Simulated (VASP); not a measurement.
Wanted: the native input for a VASP 6.6.1 run.

| Item | Value |
| --- | --- |
| Task | single point |
| Functional | PBEsol |
| Potentials or basis | VASP PAW PBE potentials, release 64 (Ta_pv, Os) |
| Cutoff | 600 eV |
| k mesh | 6 × 6 × 6 |
| Occupations | methfessel-paxton, width 0.1 eV |
| Spin | no spin polarisation |
| Dipole correction | no |
| Further INCAR settings | ALGO = Normal; EDIFF = 1e-06; NBANDS = 28 |

The structure of Ta3Os lies in POSCAR:

```
Ta3Os
1.0
    0.0000000000      3.2007436432      3.2007436432
    3.2007436432      0.0000000000      3.2007436432
    3.2007436432      3.2007436432      0.0000000000
Ta Os
3 1
Direct
    0.2500000000      0.2500000000      0.2500000000
    0.7500000000      0.7500000000      0.7500000000
    0.5000000000      0.5000000000      0.5000000000
    0.0000000000      0.0000000000      0.0000000000
```

One way to write it, as run:

INCAR

```
SYSTEM = Ta3Os
PREC = Accurate ; ENCUT = 600
EDIFF = 1E-6 ; ISMEAR = 1
SIGMA = 0.1 ; LREAL = .FALSE.
LASPH = .TRUE. ; NELM = 120
ALGO = Normal ; ISIF = 2
LWAVE = .FALSE. ; LCHARG = .TRUE.
GGA = PS ; LELF = .TRUE.
LVHAR = .TRUE. ; NBANDS = 28
GGA_COMPAT = .FALSE.
```

KPOINTS

```
Automatic mesh
0
G
  6 6 6
  0 0 0
```

Potentials or basis: VASP PAW PBE potentials, release 64 (Ta_pv, Os).

The run is started by

```console
$ cat potpaw_PBE.64/Ta_pv/POTCAR potpaw_PBE.64/Os/POTCAR > POTCAR
$ mpirun -np 1 vasp_std > vasp.out
```

Results of the run:

* Pressure: 0.3 GPa
* Band gap on the k mesh: zero (an odd number of electrons rules out a gap without spin polarisation)

Caveat: the PAW data sets were made with another functional, which shifts forces and pressure a little; spin-orbit coupling is left out, which moves the levels of the heavy elements.

Wall time 17 s on 1 thread of Intel(R) Xeon(R) 6975P-C (Granite Rapids), on a shared host, peak memory 0.21 GiB.
